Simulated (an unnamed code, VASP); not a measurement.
# TiZnO3 in two plane-wave programs

Aim: how closely do two programs agree when they are given the same cell, functional and k mesh? The cell is taken from a series of runs on this material, whose earlier steps may have relaxed, scaled, displaced or heated it; both programs get it as it stands.

Main program and level: unnamed code; plane waves, with VASP 6.6.1 beside it; PBE.

### Step 1. The starting structure

Symmetry: R-3, No. 148, trigonal system. Conventional cell: a = 5.129 Å, b = 5.129 Å, c = 14.084 Å, α = 90.00°, β = 90.00°, γ = 120.00°. Nearest to Ti lie 6 O at 1.89 to 2.11 Å. Zn has 6 O at 2.05 to 2.26 Å nearest. Nearest to O lie 2 Ti at 1.89 to 2.11 Å and 2 Zn at 2.05 to 2.26 Å. Farther neighbours and most contacts between anions are not listed.

### Step 2. VASP: relaxation of cell and atoms, PBE

The relaxed volume is the usual yardstick between codes: in a stiff, nearly cubic crystal its relative difference is about their pressure difference at one cell divided by the bulk modulus.

Lines of VASP's logs that name or quote its potential files are left out.

The input, INCAR:

```
SYSTEM = TiZnO3
PREC = Accurate
ENCUT = 600
EDIFF = 1E-07
NELM = 120
ISMEAR = 0
SIGMA = 0.02
LREAL = .FALSE.
ALGO = Normal
GGA = PE
NBANDS = 52
LASPH = .TRUE.
LORBIT = 11
LWAVE = .FALSE.
LCHARG = .FALSE.
ISIF = 3
IBRION = 2
NSW = 80
EDIFFG = -0.005
GGA_COMPAT = .FALSE.
NELMIN = 4
EFERMI = MIDGAP
KPAR = 2
```

The input, POSCAR:

```
TiZnO3
1.0
    2.5646000000      1.4806730000      4.6946240000
   -2.5646000000      1.4806730000      4.6946240000
    0.0000000000     -2.9613450000      4.6946240000
Ti Zn O
2 2 6
Direct
    0.1456019885      0.1456019885      0.1456020377
    0.8543978279      0.8543978279      0.8543981164
    0.3606759156      0.3606759156      0.3606760374
    0.6393239009      0.6393239009      0.6393241168
    0.4367718227      0.7764598832      0.0505001713
    0.0504999299      0.4367718632      0.7764600841
    0.7764598697      0.0504998760      0.4367721314
    0.5632279938      0.2235399332      0.9494999829
    0.2235399467      0.9494999405      0.5632280227
    0.9494998865      0.5632279533      0.2235400700
```

The input, KPOINTS:

```
Automatic mesh
0
Gamma
6 6 6
0 0 0
```

The projector-augmented-wave data sets are Ti_sv, Zn and O (PBE family, release 64).

Launch:

```bash
$ mpirun -np 2 vasp_std
```

Numbers of over 12 decimals in the logs are rounded to 6 here.

Log:

```text
[banner, memory and clock lines left out]
running    2 mpi-ranks, on    1 nodes
 distrk:  each k-point on    1 cores,    2 groups
 distr:  one band on    1 cores,    1 groups

 POSCAR found type information on POSCAR TiZnO
 POSCAR found :  3 types and      10 ions
 LDA part: xc-table for (Slater+PW92), standard interpolation
 POSCAR, INCAR and KPOINTS ok, starting setup
 FFT: planning ... GRIDC
 FFT: planning ... GRID_SOFT
 FFT: planning ... GRID
 WAVECAR not read
 entering main loop
       N       E                     dE             d eps       ncg     rms          rms(c)
DAV:   1     0.122717516014E+04    0.12272E+04   -0.45034E+04  4232   0.235E+03
DAV:   2     0.156173350988E+03   -0.10710E+04   -0.10218E+04  4176   0.637E+02
DAV:   3    -0.708506981532E+02   -0.22702E+03   -0.21844E+03  5380   0.250E+02
DAV:   4    -0.897380266532E+02   -0.18887E+02   -0.18799E+02  5740   0.753E+01
DAV:   5    -0.907314523493E+02   -0.99343E+00   -0.99261E+00  6368   0.130E+01    0.335E+01
DAV:   6    -0.717194491129E+02    0.19012E+02   -0.97121E+01  6664   0.990E+01    0.145E+01
DAV:   7    -0.720257171874E+02   -0.30627E+00   -0.29258E+01  5568   0.395E+01    0.127E+01
DAV:   8    -0.715985036809E+02    0.42721E+00   -0.22354E+00  5296   0.178E+01    0.653E+00
DAV:   9    -0.715164165567E+02    0.82087E-01   -0.83461E-01  6276   0.109E+01    0.233E+00
DAV:  10    -0.715156030017E+02    0.81355E-03   -0.18167E-01  5848   0.437E+00    0.117E+00
DAV:  11    -0.715073862047E+02    0.82168E-02   -0.39754E-02  5220   0.197E+00    0.304E-01
DAV:  12    -0.715069037529E+02    0.48245E-03   -0.80926E-03  6468   0.649E-01    0.891E-02
DAV:  13    -0.715070739263E+02   -0.17017E-03   -0.15366E-03  5900   0.242E-01    0.111E-01
DAV:  14    -0.715069110187E+02    0.16291E-03   -0.59969E-04  5936   0.299E-01    0.162E-02
DAV:  15    -0.715069175848E+02   -0.65660E-05   -0.10857E-04  5356   0.810E-02    0.114E-02
DAV:  16    -0.715069171355E+02    0.44926E-06   -0.16294E-05  5696   0.249E-02    0.384E-03
DAV:  17    -0.715069169623E+02    0.17320E-06   -0.85157E-07  4532   0.794E-03    0.248E-03
DAV:  18    -0.715069168407E+02    0.12162E-06   -0.24530E-07  3416   0.765E-03    0.152E-03
DAV:  19    -0.715069167562E+02    0.84457E-07   -0.18309E-07  2896   0.610E-03
   1 F= -.71506917E+02 E0= -.71506917E+02  d E =-.715069E+02
[...]
2 F= -.71506573E+02 E0= -.71506573E+02  d E =0.343841E-03
[...]
3 F= -.71507774E+02 E0= -.71507774E+02  d E =-.857498E-03
[...]
4 F= -.71507774E+02 E0= -.71507774E+02  d E =-.857152E-03
[...]
5 F= -.71507808E+02 E0= -.71507808E+02  d E =-.340129E-04
[...]
6 F= -.71507831E+02 E0= -.71507831E+02  d E =-.575006E-04
 curvature:  -1.39 expect dE=-0.332E-04 dE for cont linesearch -0.414E-07
 trial: gam= 0.59103 g(F)=  0.235E-04 g(S)=  0.436E-06 ort = 0.982E-06 (trialstep = 0.114E+01)
 search vector abs. value=  0.364E-04
 bond charge predicted
       N       E                     dE             d eps       ncg     rms          rms(c)
DAV:   1    -0.715078249891E+02    0.63766E-05   -0.11234E-02  4212   0.661E-01    0.261E-02
DAV:   2    -0.715078472159E+02   -0.22227E-04   -0.27073E-04  4804   0.123E-01    0.198E-02
DAV:   3    -0.715078468720E+02    0.34385E-06   -0.16387E-05  5516   0.307E-02    0.101E-02
DAV:   4    -0.715078462022E+02    0.66986E-06   -0.21399E-06  6524   0.207E-02    0.442E-03
DAV:   5    -0.715078463320E+02   -0.12988E-06   -0.11163E-06  4172   0.639E-03    0.112E-03
DAV:   6    -0.715078464025E+02   -0.70502E-07   -0.16541E-07  2264   0.679E-03
   7 F= -.71507846E+02 E0= -.71507846E+02  d E =-.149942E-04
 trial-energy change:   -0.000015  1 .order   -0.000014   -0.000028   -0.000000
 step:   1.1496(harm=  1.1524)  dis= 0.00075  next Energy=   -71.507846 (dE=-0.150E-04)
 reached required accuracy - stopping structural energy minimisation
```

Hardware: 2 MPI ranks of Intel Xeon Platinum 8259CL at 2.50GHz (Skylake/Cascade Lake), shared host.

From OUTCAR (step 2):

```text
ion  position               nearest neighbor table
   1  0.146  0.146  0.146-   6 1.89   5 1.89   7 1.89   9 2.11  10 2.11   8 2.11
   2  0.854  0.854  0.854-  10 1.89   8 1.89   9 1.89   7 2.11   6 2.11   5 2.11
   3  0.361  0.361  0.361-   5 2.05   7 2.05   6 2.05   9 2.26  10 2.26   8 2.26
   4  0.639  0.639  0.639-   8 2.05   9 2.05  10 2.05   7 2.26   6 2.26   5 2.26
   5  0.437  0.776  0.051-   1 1.89   3 2.05   2 2.11   4 2.26
   6  0.050  0.437  0.776-   1 1.89   3 2.05   2 2.11   4 2.26
   7  0.776  0.050  0.437-   1 1.89   3 2.05   2 2.11   4 2.26
   8  0.563  0.224  0.949-   2 1.89   4 2.05   1 2.11   3 2.26
   9  0.224  0.949  0.563-   2 1.89   4 2.05   1 2.11   3 2.26
  10  0.949  0.563  0.224-   2 1.89   4 2.05   1 2.11   3 2.26

  LATTYP: Found a trigonal (rhomboedric) cell.
 ALAT       =     5.5505909770
 COS(alpha) =     0.5730363481

 Subroutine GETGRP returns: Found  6 space group operations
 (whereof  6 operations were pure point group operations)

The static configuration has the point symmetry S_6 .

 Found     40 irreducible k-points:

   k-points           NKPTS =     40   k-points in BZ     NKDIM =     40   number of bands    NBANDS=     52

   dimension x,y,z NGX =    48 NGY =   48 NGZ =   48
   dimension x,y,z NGXF=    96 NGYF=   96 NGZF=   96

   ENCUT  =  600.0 eV  44.10 Ry    6.64 a.u.  11.09 11.09 11.09*2*pi/ulx,y,z

   NELECT =      84.0000    total number of electrons

 k-points in reciprocal lattice and weights: Automatic mesh
   0.00000000  0.00000000  0.00000000       0.005
   0.16666667  0.00000000  0.00000000       0.028
   0.33333333 -0.00000000 -0.00000000       0.028
   0.50000000  0.00000000  0.00000000       0.014
   0.16666667  0.16666667  0.00000000       0.028
   0.33333333  0.16666667 -0.00000000       0.028
  -0.33333333  0.00000000 -0.16666667       0.028
   0.50000000  0.16666667 -0.00000000       0.028
   0.50000000  0.00000000 -0.16666667       0.028
[...]
-0.33333333  0.50000000  0.33333333       0.028
   0.50000000  0.50000000  0.50000000       0.005

 average (electrostatic) potential at core
       1 -77.2335       2 -77.2335       3 -33.5800       4 -33.5800       5 -70.6042
       6 -70.6042       7 -70.6042       8 -70.6042       9 -70.6041      10 -70.6042

 E-fermi :   4.5656

 k-point     1 :       0.0000    0.0000    0.0000
  band No.  band energies     occupation
    ...
     38       2.5827      2.00000
     39       2.5827      2.00000
     40       2.5899      2.00000
     41       2.8882      2.00000
     42       2.8882      2.00000
     43       6.4068      0.00000
     44       6.8388      0.00000
     45       6.8388      0.00000
     46       6.8578      0.00000
     47       7.0413      0.00000
    ...

 k-point     2 :       0.1667    0.0000    0.0000
  band No.  band energies     occupation
    ...
     38       2.1401      2.00000
     39       2.4558      2.00000
     40       2.6750      2.00000
     41       2.7415      2.00000
     42       2.9732      2.00000
     43       6.3280      0.00000
     44       6.6348      0.00000
     45       6.8393      0.00000
     46       6.9682      0.00000
     47       7.0400      0.00000
    ...

 k-point     3 :       0.3333   -0.0000   -0.0000
  band No.  band energies     occupation
    ...
     38       2.1489      2.00000
     39       2.3564      2.00000
     40       2.6376      2.00000
     41       2.7178      2.00000
     42       2.9075      2.00000
     43       6.2307      0.00000
     44       6.3999      0.00000
     45       6.7209      0.00000
     46       6.9037      0.00000
     47       7.1191      0.00000
    ...

  Total        0.0198561      0.0198561      0.0171486     -0.0000005      0.0000000      0.0000000
  in kB        0.2983974      0.2983975      0.2577080     -0.0000077      0.0000000      0.0000000
  external PRESSURE =       0.2848343 kB  Pullay stress =       0.0000000 kB

  energy-cutoff  :      600.00
  volume of cell :      106.61
      direct lattice vectors                 reciprocal lattice vectors
     2.561831884  1.479074867  4.689410657     0.195172836  0.112683080  0.071082130
    -2.561831920  1.479074806  4.689410657    -0.195172838  0.112683075  0.071082130
     0.000000035 -2.958148675  4.689410657     0.000000003 -0.225366155  0.071082154

 POSITION                                       TOTAL-FORCE (eV/Angst)
 -----------------------------------------------------------------------------------
      0.00000     -0.00000      2.04987        -0.000000      0.000000      0.000181
      0.00000     -0.00000     12.01836         0.000000     -0.000000     -0.000181
      0.00000     -0.00000      5.07687        -0.000000      0.000000      0.004397
     -0.00000     -0.00000      8.99136         0.000000     -0.000000     -0.004397
     -0.87100      1.64467      5.92727         0.001220      0.001108     -0.002123
     -0.98883     -1.57665      5.92727        -0.001570      0.000502     -0.002123
      1.85983     -0.06803      5.92727         0.000350     -0.001611     -0.002123
      0.87100     -1.64467      8.14096        -0.001220     -0.001108      0.002123
     -1.85983      0.06803      8.14096        -0.000350      0.001611      0.002123
      0.98883      1.57665      8.14096         0.001570     -0.000502      0.002123
 -----------------------------------------------------------------------------------
    total drift:                                0.000000      0.005173      0.005489

  FREE ENERGIE OF THE ION-ELECTRON SYSTEM (eV)
  ---------------------------------------------------
  free  energy   TOTEN  =       -71.5078464025 eV

  energy  without entropy=      -71.5078464025  energy(sigma->0) =      -71.50784640

 reached required accuracy - stopping structural energy minimisation

 total charge
# of ion       s       p       d       tot
------------------------------------------
    1        2.224   6.282   1.782  10.288
    2        2.224   6.282   1.782  10.288
    3        0.384   0.376   9.890  10.650
    4        0.384   0.376   9.890  10.650
    5        1.563   3.473   0.000   5.036
    6        1.563   3.473   0.000   5.036
    7        1.563   3.473   0.000   5.036
    8        1.563   3.473   0.000   5.036
    9        1.563   3.473   0.000   5.036
   10        1.563   3.473   0.000   5.036
--------------------------------------------------
tot         14.594  34.154  23.343  72.091

[... 3 further parts left out ...]
```

CONTCAR:

```
TiZnO3
   1.00000000000000
     2.5618318844792318    1.4790748669438725    4.6894106569967544
    -2.5618319195125858    1.4790748062643433    4.6894106569967544
     0.0000000350333424   -2.9581486753974473    4.6894106573467322
  Ti              Zn              O
     2     2     6
Direct
     0.1457088738423461    0.1457088738423461    0.1457089230423307
     0.8542909425576530    0.8542909425576530    0.8542912310576697
     0.3608748581750447    0.3608748581750447    0.3608749799750662
     0.6391249583249562    0.6391249583249562    0.6391251742249288
     0.4366533954837759    0.7766457754111706    0.0506700369339482
     0.0506697955339387    0.4366534359838376    0.7766459763111458
     0.7766457619111231    0.0506697416338313    0.4366537041839187
     0.5633464210162251    0.2233540409888284    0.9493301172660539
     0.2233540544888759    0.9493300748661695    0.5633464499160817
     0.9493300208660602    0.5633463805161631    0.2233541777888544
```

This run has no spin polarisation, so a moment on Ti, if there is one, isn't seen. The run keeps the 6 symmetry operations of its start, so it cannot find a distortion of lower symmetry.

(Part 1 of 2 ends here.)

[Lines on the potential files, build, host, timing and source positions are cut from VASP's logs without a mark.]

[Logs are printed without paths, hosts, clocks, repeated set-up lines and the standing remarks that a program may print on its own settings, such as how far it seeks lower states.]

[Hosts, paths, dates, database ids (printed as entryN), source tags and the programs' standing remarks are cut or masked in the printed files.]

[VASP runs that did not converge can be left out without a line of their own.]
